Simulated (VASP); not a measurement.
Set up this calculation in VASP 6.6.1, as the native input.

| Property | Result |
| --- | --- |
| Task | electric field gradients |
| Functional | r2SCAN |
| Potentials or basis | VASP PAW PBE potentials, release 64 (Sr_sv, Ge_d, H, O) |
| Cutoff | 520 eV |
| k mesh | 4 × 4 × 4 |
| Occupations | fermi-dirac, width 0.02 eV |
| Spin | no spin polarisation |
| Dipole correction | no |
| Further INCAR settings | LREAL = Auto; ALGO = Normal; EDIFF = 1e-08; NBANDS = 64 |

SrGeH2O4:

```
Sr Ge H O
1.0
    -3.71311    3.71311    3.40114
     3.71311   -3.71311    3.40114
     3.71311    3.71311   -3.40114
Sr Ge H O
2 2 4 8
Direct
  0.50000 0.50000 0.00000
  0.25000 0.75000 0.50000
  0.00000 0.00000 0.00000
  0.75000 0.25000 0.50000
  0.87500 0.29741 0.92241
  0.70259 0.62500 0.57759
  0.04741 0.12500 0.42241
  0.37500 0.95259 0.07759
  0.24565 0.98718 0.91776
  0.01282 0.93058 0.25847
  0.67211 0.75435 0.74153
  0.06943 0.32789 0.08224
  0.50435 0.92211 0.24153
  0.68058 0.26282 0.75847
  0.07789 0.31943 0.58224
  0.73718 0.49565 0.41776
```

The cell comes from a database or a generator and needn't be the stable form of this composition.

One way to write it, as run:

POSCAR

```
SrGeH2O4
1.0
   -3.7131050000      3.7131050000      3.4011370000
    3.7131050000     -3.7131050000      3.4011370000
    3.7131050000      3.7131050000     -3.4011370000
Sr Ge H O
2 2 4 8
Direct
    0.5000000000      0.5000000000      0.0000000000
    0.2500000000      0.7500000000      0.5000000000
    0.0000000000      0.0000000000      0.0000000000
    0.7500000000      0.2500000000      0.5000000000
    0.8750000000      0.2974110000      0.9224110000
    0.7025890000      0.6250000000      0.5775890000
    0.0474110000      0.1250000000      0.4224110000
    0.3750000000      0.9525890000      0.0775890000
    0.2456520000      0.9871840000      0.9177590000
    0.0128160000      0.9305750000      0.2584680000
    0.6721070000      0.7543480000      0.7415320000
    0.0694250000      0.3278930000      0.0822410000
    0.5043480000      0.9221070000      0.2415320000
    0.6805750000      0.2628160000      0.7584680000
    0.0778930000      0.3194250000      0.5822410000
    0.7371840000      0.4956520000      0.4177590000
```

INCAR.step1

```
PREC     = Accurate       # precision mode
ENCUT    = 520            # plane-wave cutoff, eV
ISMEAR   = -1             # smearing method
SIGMA    = 0.02           # smearing width, eV
LREAL    = Auto         
LASPH    = T              # aspherical terms in the spheres
NELM     = 60             # most SCF steps
NBANDS   = 64             # bands
GGA      = PE             # functional
ALGO     = Normal         # electronic algorithm
EDIFF    = 1E-4           # SCF threshold, eV
LWAVE    = T              # write WAVECAR
LCHARG   = F              # write CHGCAR
```

INCAR.step2

```
PREC     = Accurate       # precision mode
ENCUT    = 520            # plane-wave cutoff, eV
EDIFF    = 1E-8           # SCF threshold, eV
ISMEAR   = -1             # smearing method
SIGMA    = 0.02           # smearing width, eV
LREAL    = Auto         
LASPH    = T              # aspherical terms in the spheres
NELM     = 60             # most SCF steps
ALGO     = Normal         # electronic algorithm
ISIF     = 2              # what is computed and relaxed
LWAVE    = F              # write WAVECAR
LCHARG   = F              # write CHGCAR
METAGGA  = R2SCAN         # meta-GGA
LMIXTAU  = T            
LEFG     = T            
NBANDS   = 64             # bands
ISTART   = 1
```

KPOINTS

```
Automatic mesh
0
Gamma
  4 4 4
```

Potentials or basis: VASP PAW PBE potentials, release 64 (Sr_sv, Ge_d, H, O).

Command:

```sh
$ cat potpaw_PBE.64/Sr_sv/POTCAR potpaw_PBE.64/Ge_d/POTCAR potpaw_PBE.64/H/POTCAR potpaw_PBE.64/O/POTCAR > POTCAR
$ cp INCAR.step1 INCAR
$ mpirun -np 1 vasp_std > vasp.out
$ cp INCAR.step2 INCAR
$ mpirun -np 1 vasp_std > vasp.out
```

It gave:

The pressure is -3.8 GPa. The largest force is 0.336 eV/Å. The band gap on the k mesh is 4.68 eV, indirect (least direct gap 4.77 eV).

Caveat: the PAW data sets were made with another functional, which shifts forces and pressure a little.

It took 11 min on 1 thread of Intel(R) Xeon(R) Platinum 8488C (Sapphire Rapids) (shared host), peak memory 0.4 GiB.
